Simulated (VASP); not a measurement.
# YVO4 (I4_1/amd) in VASP: single point with r2SCAN

Aim: the single point of YVO4 with r2SCAN.

Everything below comes from runs of VASP 6.6.1. Logs are shortened: lines on timing, memory, paths and dates and some standing lists are left out, and cuts for length are marked.

## Step 1: The cell of the first run

Symmetry: I4_1/amd, No. 141, tetragonal system. The conventional cell has a = 6.961 Å, b = 6.961 Å, c = 6.195 Å, α = 90.00°, β = 90.00°, γ = 90.00°. Within 3.1 Å of Y (site symmetry -4m2) lie 8 O at 2.23 to 2.40 Å and 2 V at 3.10 Å. Within 2.2 Å of V (site symmetry -4m2) lie 4 O at 1.69 Å. Within 2.3 Å of O (site symmetry m) lie 1 V at 1.69 Å and 1 Y at 2.23 Å.

## Step 2: Single point, r2SCAN (12.51 Å³/atom)

Input file POSCAR:

```
YVO4
1.0
   -3.4806689313      3.4806689313      3.0974458501
    3.4806689313     -3.4806689313      3.0974458501
    3.4806689313      3.4806689313     -3.0974458501
Y V O
2 2 8
Direct
    0.0000000000      0.0000000000      0.0000000000
    0.7500000000      0.2500000000      0.5000000000
    0.5000000000      0.5000000000      0.0000000000
    0.2500000000      0.7500000000      0.5000000000
    0.5121261290      0.3255224457      0.1866036833
    0.0755224457      0.3889187624      0.3133963167
    0.1389187624      0.3255224457      0.8133963167
    0.0755224457      0.7621261290      0.6866036833
    0.2378738710      0.9244775543      0.3133963167
    0.6744775543      0.4878738710      0.8133963167
    0.6110812376      0.9244775543      0.6866036833
    0.6744775543      0.8610812376      0.1866036833
```

Input file INCAR.step1:

```
ALGO = Normal
EDIFF = 1E-4
ENCUT = 520
GGA = PE
ISMEAR = 0
LASPH = T
LCHARG = F
LREAL = F
LWAVE = T
NBANDS = 60
NELM = 80
PREC = Accurate
SIGMA = 0.02
```

Input file INCAR.step2:

```
ALGO = Normal
EDIFF = 1E-7
ENCUT = 520
ISIF = 2
ISMEAR = 0
ISTART = 1
LASPH = T
LCHARG = T
LELF = T
LMIXTAU = T
LREAL = F
LVHAR = T
LWAVE = F
METAGGA = R2SCAN
NBANDS = 60
NELM = 80
PREC = Accurate
SIGMA = 0.02
```

Input file KPOINTS:

```
k-points
0
Gamma
  6 6 6
```

Potentials or basis: VASP PAW PBE potentials, release 64 (Y_sv, V_sv, O).

On the command line:

```
$ cat potpaw_PBE.64/Y_sv/POTCAR potpaw_PBE.64/V_sv/POTCAR potpaw_PBE.64/O/POTCAR > POTCAR
$ cp INCAR.step1 INCAR
$ mpirun -np 1 vasp_std > vasp.out
$ cp INCAR.step2 INCAR
$ mpirun -np 1 vasp_std > vasp.out
```

OUTCAR:

```text
EDIFF = 1E-7
   ENCUT = 520
   ISIF = 2
   ISMEAR = 0
   ISTART = 1
   LASPH = T
   LREAL = F
   METAGGA = R2SCAN
   NELM = 80
   PREC = Accurate

 ion  position               nearest neighbor table
   1  0.000  0.000  0.000-   6 2.23  11 2.23   9 2.23   8 2.23   7 2.40   5 2.40  12 2.40  10 2.40
                             3 3.10   3 3.10   2 3.81   2 3.81   2 3.81   2 3.81
   2  0.750  0.250  0.500-   7 2.23  12 2.23  10 2.23   5 2.23   6 2.40  11 2.40   8 2.40   9 2.40
                             4 3.10   4 3.10   1 3.81   1 3.81   1 3.81   1 3.81
   3  0.500  0.500  0.000-   5 1.69   7 1.69  10 1.69  12 1.69   1 3.10   1 3.10
   4  0.250  0.750  0.500-   6 1.69   8 1.69   9 1.69  11 1.69   2 3.10   2 3.10
   5  0.512  0.326  0.187-   3 1.69   2 2.23   1 2.40
   6  0.076  0.389  0.313-   4 1.69   1 2.23   2 2.40
   7  0.139  0.326  0.813-   3 1.69   2 2.23   1 2.40
   8  0.076  0.762  0.687-   4 1.69   1 2.23   2 2.40
   9  0.238  0.924  0.313-   4 1.69   1 2.23   2 2.40
  10  0.674  0.488  0.813-   3 1.69   2 2.23   1 2.40
  11  0.611  0.924  0.687-   4 1.69   1 2.23   2 2.40
  12  0.674  0.861  0.187-   3 1.69   2 2.23   1 2.40

  LATTYP: Found a body centered tetragonal cell.
 ALAT       =     6.9613378626
 C/A-ratio  =     0.8898995886

  Lattice vectors:

 A1 = (  -3.4806689313,   3.4806689313,   3.0974458501)
 A2 = (   3.4806689313,  -3.4806689313,   3.0974458501)
 A3 = (   3.4806689313,   3.4806689313,  -3.0974458501)

Analysis of symmetry for initial positions (statically):
=====================================================================
 Subroutine PRICEL returns:
 Original cell was already a primitive cell.

 Routine SETGRP: Setting up the symmetry group for a
 body centered tetragonal supercell.

 Subroutine GETGRP returns: Found 16 space group operations
 (whereof  8 operations were pure point group operations)
 out of a pool of 16 trial point group operations.

The static configuration has the point symmetry D_2d.
 The point group associated with its full space group is D_4h.

Analysis of symmetry for dynamics (positions and initial velocities):
=====================================================================
 Subroutine PRICEL returns:
 Original cell was already a primitive cell.

 Routine SETGRP: Setting up the symmetry group for a
 body centered tetragonal supercell.

 Subroutine GETGRP returns: Found 16 space group operations
 (whereof  8 operations were pure point group operations)
 out of a pool of 16 trial point group operations.

The dynamic configuration has the point symmetry D_2d.
 The point group associated with its full space group is D_4h.

 Subroutine INISYM returns: Found 16 space group operations
 (whereof  8 operations are pure point group operations),
 and found     1 'primitive' translations

----------------------------------------------------------------------------------------

                                     Primitive cell

  volume of cell :     150.1029

  direct lattice vectors                    reciprocal lattice vectors
    -3.480668931  3.480668931  3.097445850     0.000000000  0.143650548  0.161423322
     3.480668931 -3.480668931  3.097445850     0.143650548  0.000000000  0.161423322
     3.480668931  3.480668931 -3.097445850     0.143650548  0.143650548  0.000000000

  length of vectors
     5.815864786  5.815864786  5.815864786     0.216085559  0.216085559  0.203152553

  position of ions in fractional coordinates (direct lattice)
     0.000000000  0.000000000  0.000000000
     0.750000000  0.250000000  0.500000000
     0.500000000  0.500000000  0.000000000
     0.250000000  0.750000000  0.500000000
     0.512126129  0.325522446  0.186603683
     0.075522446  0.388918762  0.313396317
     0.138918762  0.325522446  0.813396317
     0.075522446  0.762126129  0.686603683
     0.237873871  0.924477554  0.313396317
     0.674477554  0.487873871  0.813396317
     0.611081238  0.924477554  0.686603683
     0.674477554  0.861081238  0.186603683

  ion indices of the primitive-cell ions
   primitive index   ion index
                 1           1
                 2           2
                 3           3
                 4           4
                 5           5
                 6           6
                 7           7
                 8           8
                 9           9
                10          10
                11          11
                12          12

----------------------------------------------------------------------------------------

 KPOINTS: k-points

Automatic generation of k-mesh.
 Grid dimensions read from file:
 generate k-points for:    6    6    6

 Generating k-lattice:

  Cartesian coordinates                     Fractional coordinates (reciprocal lattice)
     0.000000000  0.023941758  0.026903887     0.166666667  0.000000000 -0.000000000
     0.023941758  0.000000000  0.026903887     0.000000000  0.166666667 -0.000000000
     0.023941758  0.023941758  0.000000000     0.000000000  0.000000000  0.166666667

  Length of vectors
     0.036014260  0.036014260  0.033858759

  Shift w.r.t. Gamma in fractional coordinates (k-lattice)
     0.000000000  0.000000000  0.000000000

 Subroutine IBZKPT returns following result:
 ===========================================

 Found     30 irreducible k-points:

 Following reciprocal coordinates:
            Coordinates               Weight
  0.000000  0.000000  0.000000      1.000000
  0.166667 -0.000000  0.000000      8.000000
  0.333333  0.000000 -0.000000      8.000000
  0.500000  0.000000  0.000000      4.000000
  0.166667  0.166667  0.000000      8.000000
  0.333333  0.166667 -0.000000     16.000000
[... 16 lines left out ...]
 -0.333333 -0.333333  0.166667      8.000000
 -0.166667 -0.333333  0.166667      8.000000
 [... further k-points ...]
   k-points           NKPTS =     30   k-points in BZ     NKDIM =     30   number of bands    NBANDS=     60
   number of dos      NEDOS =    301   number of ions     NIONS =     12
   total plane-waves  NPLWV = 110592
   dimension x,y,z NGX =    48 NGY =   48 NGZ =   48
   dimension x,y,z NGXF=    96 NGYF=   96 NGZF=   96
   ions per type =               2   2   8
   NGX,Y,Z   is equivalent  to a cutoff of  13.72, 13.72, 13.72 a.u.
   NGXF,Y,Z  is equivalent  to a cutoff of  27.44, 27.44, 27.44 a.u.
 SYSTEM =  unknown system
   PREC   = accura    normal or accurate (medium, high low for compatibility)
   ISTART =      1    job   : 0-new  1-cont  2-samecut
   ICHARG =      0    charge: 1-file 2-atom 10-const
   ISPIN  =      1    spin polarized calculation?
   LNONCOLLINEAR =      F non collinear calculations
   LSORBIT =      F    spin-orbit coupling
   LASPH  =      T    aspherical Exc in radial PAW
   ENCUT  =  520.0 eV  38.22 Ry    6.18 a.u.  10.81 10.81 10.81*2*pi/ulx,y,z
   NELM   =     80;   NELMIN=  2; NELMDL=  0     # of ELM steps
   EDIFF  = 0.1E-06   stopping-criterion for ELM
   LREAL  =      F    real-space projection
   EDIFFG = 0.1E-05   stopping-criterion for IOM
   NSW    =      0    number of steps for IOM
   IBRION =     -1    ionic relax: 0-MD 1-quasi-New 2-CG
   NFREE  =      0    steps in history (QN), initial steepest desc. (CG)
   ISIF   =      2    stress and relaxation
   ISYM   =      2    0-nonsym 1-usesym 2-fastsym
   POTIM  = 0.5000    time-step for ionic-motion
   TEBEG  =    0.0;   TEEND  =   0.0 temperature during run
   PSTRESS=    0.0 pullay stress
   NELECT =      96.0000    total number of electrons
   NUPDOWN=      -1.0000    fix difference up-down
   EMIN   =  10.00;   EMAX   =-10.00  energy-range for DOS
   EFERMI =   0.00;   METHOD = LEGACY
   ISMEAR =     0;   SIGMA  =   0.02  broadening in eV -4-tet -1-fermi 0-gaus
   EFERMI_NEDOS =   21; number of points for ismear=-14 and -15
   IALGO  =     38    algorithm
   IMIX   =      4    mixing-type and parameters
     AMIX     =   0.40;   BMIX     =  1.00
     AMIX_MAG =   1.60;   BMIX_MAG =  1.00
  volume/ion in A,a.u.               =      12.51        84.41
  Fermi-wavevector in a.u.,A,eV,Ry     =   1.410486  2.665433 27.068403  1.989471
  Thomas-Fermi vector in A             =   2.532435
   LORBIT       =      0    0 simple, 1 ext, 2 COOP (PROOUT), +10 PAW based schemes
   METAGGA = R2SCAN    functional components
   LHFCALC =     F    Hartree Fock is set to
   AEXX    =    0.0000 exact exchange contribution
   IVDW    =     0    specifies the selected vdW correction
   LEPSILON=     F    determine dielectric tensor
   LRPA    =     F    only Hartree local field effects (RPA)
 non-spin polarized calculation
 Gauss-broadening in eV      SIGMA  =   0.02
  energy-cutoff  :      520.00
  volume of cell :      150.10
 maximum number of plane-waves:      4060
 NGX is ok and might be reduce to    48
   NGX = 21   NGY = 21   NGZ = 21

 number of electron      96.0000001 magnetization

 Free energy of the ion-electron system (eV)
  ---------------------------------------------------
  ext. energy  EPLUGINS =         0.00000000
  ---------------------------------------------------
  free energy    TOTEN  =      -155.95888005 eV

  energy without entropy =     -155.95888005  energy(sigma->0) =     -155.95888005

 E-fermi :   1.6762     XC(G=0): -11.1932

 val. band max:        1.4043851431   @ k =   0.0000   0.0000   0.0000
 cond. band min:       4.8167745409   @ k =   0.0000   0.0000   0.0000
 fundamental gap:      3.4123893978
 Fermi energy:         1.6761581398

 k-point     1 :       0.0000    0.0000    0.0000
  band No.  band energies     occupation
      1     -64.5453      2.00000
      2     -64.5445      2.00000
      3     -39.0246      2.00000
      4     -38.9880      2.00000
      5     -37.5580      2.00000
      6     -37.5575      2.00000
[... 52 lines left out ...]
     59       8.7560      0.00000
     60       9.7397      0.00000

 k-point     2 :       0.1667   -0.0000    0.0000
  band No.  band energies     occupation
      1     -64.5453      2.00000
      2     -64.5446      2.00000
      3     -39.0240      2.00000
      4     -38.9906      2.00000
      5     -37.5565      2.00000
      6     -37.5563      2.00000
[... 52 lines left out ...]
     59       9.1074      0.00000
     60       9.8007      0.00000

 k-point     3 :       0.3333    0.0000   -0.0000
  band No.  band energies     occupation
      1     -64.5452      2.00000
      2     -64.5447      2.00000
      3     -39.0220      2.00000
      4     -38.9966      2.00000
      5     -37.5543      2.00000
      6     -37.5530      2.00000
[... 1312 lines left out ...]
     59       9.7134      0.00000
     60       9.8058      0.00000

 k-point    24 :      -0.1667   -0.3333    0.1667
  band No.  band energies     occupation
      1     -64.5452      2.00000
      2     -64.5446      2.00000
      3     -39.0235      2.00000
      4     -38.9971      2.00000
      5     -37.5535      2.00000
      6     -37.5510      2.00000
[... 52 lines left out ...]
     59       9.8022      0.00000
     60       9.8495      0.00000

 [... further k-points ...]

------------------------ aborting loop because EDIFF is reached ----------------------------------------

  FORCE on cell =-STRESS in cart. coord.  units (eV):
  Direction    XX          YY          ZZ          XY          YZ          ZX
  --------------------------------------------------------------------------------------
  -------------------------------------------------------------------------------------
  Total       10.2132428     10.2132428     10.6461208      0.0000000      0.0000000      0.0000000
  in kB      109.0147067    109.0147067    113.6351858      0.0000000      0.0000000      0.0000000
  external PRESSURE =     110.5548664 kB  Pullay stress =       0.0000000 kB

 VOLUME and BASIS-vectors are now :
 -----------------------------------------------------------------------------
  energy-cutoff  :      520.00
  volume of cell :      150.10
      direct lattice vectors                 reciprocal lattice vectors
    -3.480668931  3.480668931  3.097445850     0.000000000  0.143650548  0.161423322
     3.480668931 -3.480668931  3.097445850     0.143650548  0.000000000  0.161423322
     3.480668931  3.480668931 -3.097445850     0.143650548  0.143650548  0.000000000

 POSITION                                       TOTAL-FORCE (eV/Angst)
 -----------------------------------------------------------------------------------
      0.00000      0.00000      0.00000         0.000000      0.000000     -0.000000
      0.00000      3.48067      1.54872         0.000000      0.000000     -0.000000
      0.00000      0.00000      3.09745         0.000000      0.000000     -0.000000
      3.48067      0.00000      1.54872         0.000000      0.000000     -0.000000
     -0.00000      1.29901      2.01658         0.000000      0.187194     -0.140369
      2.18166      0.00000      0.46785        -0.187194      0.000000     -0.140369
      3.48067      2.18166     -1.08087        -0.000000     -0.187194     -0.140369
      4.77968      0.00000      0.46785         0.187194      0.000000     -0.140369
      3.48067     -1.29901      2.62959         0.000000     -0.187194      0.140369
      2.18166      3.48067      1.08087        -0.187194     -0.000000      0.140369
      3.48067      1.29901      2.62959         0.000000      0.187194      0.140369
      1.29901     -0.00000      4.17832         0.187194     -0.000000      0.140369
 -----------------------------------------------------------------------------------
    total drift:                               -0.000000     -0.000000      0.000000

  FREE ENERGIE OF THE ION-ELECTRON SYSTEM (eV)
  ---------------------------------------------------
  free  energy   TOTEN  =      -155.9588800476 eV

  energy  without entropy=     -155.9588800476  energy(sigma->0) =     -155.95888005
```

Wall time 16 min (1 thread of Intel Xeon Platinum 8559C (Emerald Rapids), shared host); peak memory 0.51 GiB.

Results:

```yaml
Free_energy: -155.9589 eV
Pressure: 11.1 GPa
Largest_force: 0.234 eV/Å
Band_gap_on_the_k_mesh: 3.41 eV
```

Forces on the atoms (eV/Å):
```
Y    0.000  0.000  0.000
Y    0.000  0.000  0.000
V    0.000  0.000  0.000
V    0.000  0.000  0.000
O    0.000  0.187 -0.140
O   -0.187  0.000 -0.140
O    0.000 -0.187 -0.140
O    0.187  0.000 -0.140
O    0.000 -0.187  0.140
O   -0.187  0.000  0.140
O    0.000  0.187  0.140
O    0.187  0.000  0.140
```

Stress tensor (GPa, compression positive):
```
10.90  0.00  0.00
 0.00 10.90  0.00
 0.00  0.00 11.36
```

Levels at points of the mesh, in eV from the valence-band top:
| k point | band 45 | band 46 | band 47 | band 48 | band 49 | band 50 | band 51 | band 52 |
| --- | --- | --- | --- | --- | --- | --- | --- | --- |
| (0.00, 0.00, 0.00) | -0.42 | -0.35 | -0.35 | 0.00 | 3.41 | 4.24 | 4.41 | 4.42 |
| (0.50, 0.00, 0.00) | -0.87 | -0.82 | -0.19 | -0.10 | 4.19 | 4.33 | 4.34 | 4.35 |
| (0.50, 0.50, 0.00) | -0.82 | -0.82 | -0.38 | -0.38 | 4.17 | 4.17 | 4.33 | 4.33 |
| (0.50, 0.50, 0.50) | -0.90 | -0.90 | -0.54 | -0.54 | 4.24 | 4.24 | 4.51 | 4.51 |

Caveat: the cell stands under pressure; the PAW data sets were made with another functional, which shifts forces and pressure a little.
